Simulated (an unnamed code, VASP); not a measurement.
**Ag3Sb (Dyscrasite): VASP beside the unnamed code**

Aim: how closely do two programs agree when they are given the same cell, functional and k mesh?

Main program and level: unnamed code; plane waves, with VASP 6.6.1 beside it; relaxation of cell and atoms at PBEsol.

### Step 1. The starting structure

It takes space group Pmm2 (No. 25, orthorhombic). The conventional cell has a = 3.008 Å, b = 4.828 Å, c = 5.214 Å, α = 90.00°, β = 90.00°, γ = 90.00°. Nearest to Ag lie 4 Sb at 2.90 to 3.12 Å and 8 Ag at 2.95 to 3.01 Å. Ag has 10 Ag at 2.95 to 3.06 Å and 2 Sb at 2.96 Å nearest. Ag has 8 Ag at 2.96 to 3.06 Å and 4 Sb at 3.00 Å nearest. Nearest to Sb lie 10 Ag at 2.90 to 3.12 Å and 2 Sb at 3.01 Å. Farther neighbours are not listed.

As a file:

```xyz
4
Lattice="3.0080 0.0000 0.0000 0.0000 4.8280 0.0000 0.0000 0.0000 5.2140" Properties=species:S:1:pos:R:3 pbc="T T T"
Ag    1.5040    0.0000    2.6070
Ag    0.0000    2.4140    3.3791
Ag    1.5040    2.4140    0.8351
Sb    0.0000    0.0000    5.0843
```

### Step 2. VASP: relaxation of cell and atoms, PBEsol

The relaxed volume is the usual yardstick between codes: its relative difference is about their pressure difference at one cell divided by the bulk modulus.

Lines of VASP's logs that name or quote its potential files are left out.

The input, INCAR:

```
SYSTEM = Ag3Sb
PREC = Accurate
ENCUT = 520
EDIFF = 1E-06
NELM = 100
ISMEAR = -1
SIGMA = 0.05
LREAL = .FALSE.
ALGO = Normal
GGA = PS
NBANDS = 25
LORBIT = 11
LWAVE = .FALSE.
LCHARG = .FALSE.
KPAR = 2
IBRION = 2
NSW = 60
ISIF = 3
EDIFFG = -0.01
```

The input, POSCAR:

```
Ag3Sb
1.0
    3.0080000000      0.0000000000      0.0000000000
    0.0000000000      4.8280000000      0.0000000000
    0.0000000000      0.0000000000      5.2140000000
Ag Sb
3 1
Direct
    0.5000000000      0.0000000000      0.5000000000
    0.0000000000      0.5000000000      0.6480800000
    0.5000000000      0.5000000000      0.1601600000
    0.0000000000      0.0000000000      0.9751200000
```

The input, KPOINTS:

```
Automatic mesh
0
Gamma
6 4 4
0 0 0
```

PAW data sets: Ag and Sb (PBE family, release 64).

Command:

```bash
$ mpirun -np 2 vasp_std
```

Numbers of over 12 decimals in the logs are rounded to 6 here.

Output:

```text
[banner, memory and clock lines left out]
running    2 mpi-ranks, on    1 nodes
 distrk:  each k-point on    1 cores,    2 groups
 distr:  one band on    1 cores,    1 groups

 POSCAR found type information on POSCAR AgSb
 POSCAR found :  2 types and       4 ions
|                                                                             |
|               ----> ADVICE to this user running VASP <----                  |
|                                                                             |
|     You enforced a specific xc type in the INCAR file but a different       |
|     [... a line on the potential file left out ...]
|     I HOPE YOU KNOW WHAT YOU ARE DOING!                                     |
|                                                                             |

 LDA part: xc-table for (Slater+PW92), standard interpolation
 POSCAR, INCAR and KPOINTS ok, starting setup
 FFT: planning ... GRIDC
 FFT: planning ... GRID_SOFT
 FFT: planning ... GRID
 WAVECAR not read
 entering main loop
       N       E                     dE             d eps       ncg     rms          rms(c)
DAV:   1     0.226781131504E+03    0.22678E+03   -0.18326E+04  1800   0.142E+03
DAV:   2    -0.973180507041E+01   -0.23651E+03   -0.22961E+03  1938   0.309E+02
DAV:   3    -0.152731703122E+02   -0.55414E+01   -0.54796E+01  2097   0.508E+01
DAV:   4    -0.153075192786E+02   -0.34349E-01   -0.34317E-01  1938   0.391E+00
DAV:   5    -0.153078410029E+02   -0.32172E-03   -0.32170E-03  2169   0.424E-01    0.935E+00
DAV:   6    -0.142268336735E+02    0.10810E+01   -0.46105E+00  1936   0.198E+01    0.635E+00
DAV:   7    -0.141970825561E+02    0.29751E-01   -0.13361E-01  1868   0.262E+00    0.368E+00
DAV:   8    -0.141814882316E+02    0.15594E-01   -0.25233E-02  1918   0.695E-01    0.185E-01
DAV:   9    -0.141804955568E+02    0.99267E-03   -0.29910E-03  1865   0.385E-01    0.139E-01
DAV:  10    -0.141804379859E+02    0.57571E-04   -0.46768E-04  1979   0.142E-01    0.414E-02
DAV:  11    -0.141804374260E+02    0.55993E-06   -0.18064E-05  2032   0.501E-02    0.126E-02
DAV:  12    -0.141804382306E+02   -0.80462E-06   -0.34722E-06  1587   0.138E-02
   1 F= -.14180438E+02 E0= -.14172841E+02  d E =-.141804E+02
[... from here on, the cycles between the ionic steps are left out ...]
   2 F= -.14201151E+02 E0= -.14193469E+02  d E =-.207131E-01
   3 F= -.14214542E+02 E0= -.14206778E+02  d E =-.341034E-01
   4 F= -.14214807E+02 E0= -.14207075E+02  d E =-.343687E-01
   5 F= -.14214799E+02 E0= -.14207075E+02  d E =-.343608E-01
   6 F= -.14215114E+02 E0= -.14207486E+02  d E =-.314995E-03
   7 F= -.14215114E+02 E0= -.14207483E+02  d E =-.315420E-03
   8 F= -.14215386E+02 E0= -.14207912E+02  d E =-.271318E-03
   9 F= -.14215401E+02 E0= -.14207961E+02  d E =-.286205E-03
  10 F= -.14215401E+02 E0= -.14207969E+02  d E =-.286981E-03
  11 F= -.14215400E+02 E0= -.14207980E+02  d E =-.285800E-03
  12 F= -.14215401E+02 E0= -.14207978E+02  d E =-.286709E-03
  13 F= -.14215402E+02 E0= -.14207974E+02  d E =-.287191E-03
  14 F= -.14215470E+02 E0= -.14208062E+02  d E =-.681355E-04
 ZBRENT: can't locate minimum, use default step
 trial-energy change:   -0.000068  1 .order   -0.000068   -0.000077   -0.000059
 step:   5.6560(harm=  6.1087)  dis= 0.00528  next Energy=   -14.215567 (dE=-0.166E-03)
 bond charge predicted
       N       E                     dE             d eps       ncg     rms          rms(c)
DAV:   1    -0.142158034664E+02   -0.33376E-03   -0.31554E-01  1807   0.304E+00    0.125E-01
DAV:   2    -0.142156444875E+02    0.15898E-03   -0.25580E-03  2055   0.438E-01    0.583E-02
DAV:   3    -0.142155649181E+02    0.79569E-04   -0.91148E-05  1942   0.725E-02    0.276E-02
DAV:   4    -0.142155423547E+02    0.22563E-04   -0.37016E-05  1921   0.475E-02    0.104E-02
DAV:   5    -0.142155425025E+02   -0.14786E-06   -0.24651E-06  1497   0.135E-02
  15 F= -.14215543E+02 E0= -.14208188E+02  d E =-.140866E-03
 curvature:  -4.16 expect dE=-0.908E-04 dE for cont linesearch -0.112E-05
 trial: gam= 0.36739 g(F)=  0.700E-05 g(S)=  0.148E-04 ort =-0.448E-05 (trialstep = 0.226E+01)
 search vector abs. value=  0.286E-04
 reached required accuracy - stopping structural energy minimisation
```

Parts of OUTCAR (step 2):

```text
ion  position               nearest neighbor table
   1  0.500  0.000  0.500-   4 2.90   4 2.90   2 2.95   2 2.95   2 2.95   2 2.95   3 2.99   3 2.99
                             4 3.12   4 3.12
   2  0.000  0.500  0.648-   1 2.95   1 2.95   1 2.95   1 2.95   3 2.96   3 2.96   4 2.96   4 2.96
                             3 3.06   3 3.06
   3  0.500  0.500  0.160-   2 2.96   2 2.96   1 2.99   1 2.99   4 3.00   4 3.00   4 3.00   4 3.00
                             2 3.06   2 3.06
   4  0.000  0.000  0.975-   1 2.90   1 2.90   2 2.96   2 2.96   3 3.00   3 3.00   3 3.00   3 3.00
                             1 3.12   1 3.12

  LATTYP: Found a simple orthorhombic cell.
 ALAT       =     3.0080000000
 B/A-ratio  =     1.6050531915
 C/A-ratio  =     1.7333776596

 Subroutine GETGRP returns: Found  4 space group operations
 (whereof  4 operations were pure point group operations)

The static configuration has the point symmetry C_2v.

 Found     36 irreducible k-points:

   k-points           NKPTS =     36   k-points in BZ     NKDIM =     36   number of bands    NBANDS=     25

   dimension x,y,z NGX =    24 NGY =   36 NGZ =   40
   dimension x,y,z NGXF=    48 NGYF=   72 NGZF=   80

   ENCUT  =  520.0 eV  38.22 Ry    6.18 a.u.   5.59  8.98  9.69*2*pi/ulx,y,z

   NELECT =      38.0000    total number of electrons

 k-points in reciprocal lattice and weights: Automatic mesh
   0.00000000  0.00000000  0.00000000       0.010
   0.16666667  0.00000000  0.00000000       0.021
   0.33333333  0.00000000  0.00000000       0.021
   0.50000000  0.00000000  0.00000000       0.010
   0.00000000  0.25000000  0.00000000       0.021
   0.16666667  0.25000000  0.00000000       0.042
   0.33333333  0.25000000  0.00000000       0.042
   0.50000000  0.25000000  0.00000000       0.021
   0.00000000  0.50000000  0.00000000       0.010
[...]
0.33333333  0.50000000  0.50000000       0.021
   0.50000000  0.50000000  0.50000000       0.010

 average (electrostatic) potential at core
       1 -70.3625       2 -70.1785       3 -70.3420       4 -83.9257

 E-fermi :   8.9113

 k-point     1 :       0.0000    0.0000    0.0000
  band No.  band energies     occupation
    ...
     15       5.6124      2.00000
     16       5.6569      2.00000
     17       5.8799      2.00000
     18       6.1624      2.00000
     19       6.9980      2.00000
     20       9.3296      0.00046
     21      12.7407      0.00000
     22      13.2100      0.00000
     23      13.3732      0.00000
     24      15.3718      0.00000
    ...

 k-point     2 :       0.1667    0.0000    0.0000
  band No.  band energies     occupation
    ...
     15       5.1795      2.00000
     16       5.2006      2.00000
     17       6.5811      2.00000
     18       7.0408      2.00000
     19       7.2467      2.00000
     20       9.6937      0.00000
     21      10.0804      0.00000
     22      13.8773      0.00000
     23      13.9260      0.00000
     24      15.6636      0.00000
    ...

 k-point     3 :       0.3333    0.0000    0.0000
  band No.  band energies     occupation
    ...
     16       5.2305      2.00000
     17       6.4383      2.00000
     18       8.1102      2.00000
     19       8.4669      1.99972
     20       8.8108      1.76346
     21      10.8735      0.00000
     22      13.5061      0.00000
     23      13.9672      0.00000
     24      14.2934      0.00000
     25      15.5693      0.00000

  Total        0.0252249      0.0164711      0.0179071      0.0000000      0.0000000      0.0000000
  in kB        0.5372011      0.3507762      0.3813588      0.0000000      0.0000000      0.0000000
  external PRESSURE =       0.4231120 kB  Pullay stress =       0.0000000 kB

  energy-cutoff  :      520.00
  volume of cell :       75.23
      direct lattice vectors                 reciprocal lattice vectors
     3.085242902  0.000000000  0.000000000     0.324123588  0.000000000  0.000000000
     0.000000000  4.769094042  0.000000000     0.000000000  0.209683431  0.000000000
     0.000000000  0.000000000  5.113018155     0.000000000  0.000000000  0.195579200

 POSITION                                       TOTAL-FORCE (eV/Angst)
 -----------------------------------------------------------------------------------
      1.54262      0.00000      2.51673         0.000000      0.000000      0.008734
      0.00000      2.38455      3.28785         0.000000      0.000000     -0.007725
      1.54262      2.38455      0.83533         0.000000      0.000000      0.001561
      0.00000      0.00000      5.03495         0.000000      0.000000     -0.002570
 -----------------------------------------------------------------------------------
    total drift:                                0.000000      0.000000     -0.000335

  FREE ENERGIE OF THE ION-ELECTRON SYSTEM (eV)
  ---------------------------------------------------
  free  energy   TOTEN  =       -14.2155425025 eV

  energy  without entropy=      -14.2008339334  energy(sigma->0) =      -14.20818822

 reached required accuracy - stopping structural energy minimisation

 total charge
# of ion       s       p       d       tot
------------------------------------------
    1        0.391   0.308   9.163   9.862
    2        0.401   0.293   9.145   9.839
    3        0.402   0.299   9.158   9.859
    4        1.216   1.122   0.055   2.393
--------------------------------------------------
tot          2.410   2.022  27.521  31.953

[... 3 further parts left out ...]
```

CONTCAR:

```
Ag3Sb
   1.00000000000000
     3.0852429024895685    0.0000000000000000    0.0000000000000000
     0.0000000000000000    4.7690940419826244    0.0000000000000000
     0.0000000000000000    0.0000000000000000    5.1130181546617965
  Ag              Sb
     3     1
Direct
     0.5000000000000000    0.0000000000000000    0.4922192260850011
     0.0000000000000000    0.5000000000000000    0.6430355497642148
     0.5000000000000000    0.5000000000000000    0.1633732607009737
     0.0000000000000000    0.0000000000000000    0.9847319634498050
```

The run keeps the 4 symmetry operations of its start, so it cannot find a distortion of lower symmetry.

(Part 1 of 2 ends here.)

[Lines on the potential files, build, host, timing and source positions are cut from VASP's logs without a mark.]

[Logs are printed without paths, hosts, clocks, repeated set-up lines and the standing remarks that a program may print on its own settings, such as how far it seeks lower states.]

[Hosts, paths, dates, database ids (printed as entryN), source tags and the programs' standing remarks are cut or masked in the printed files.]
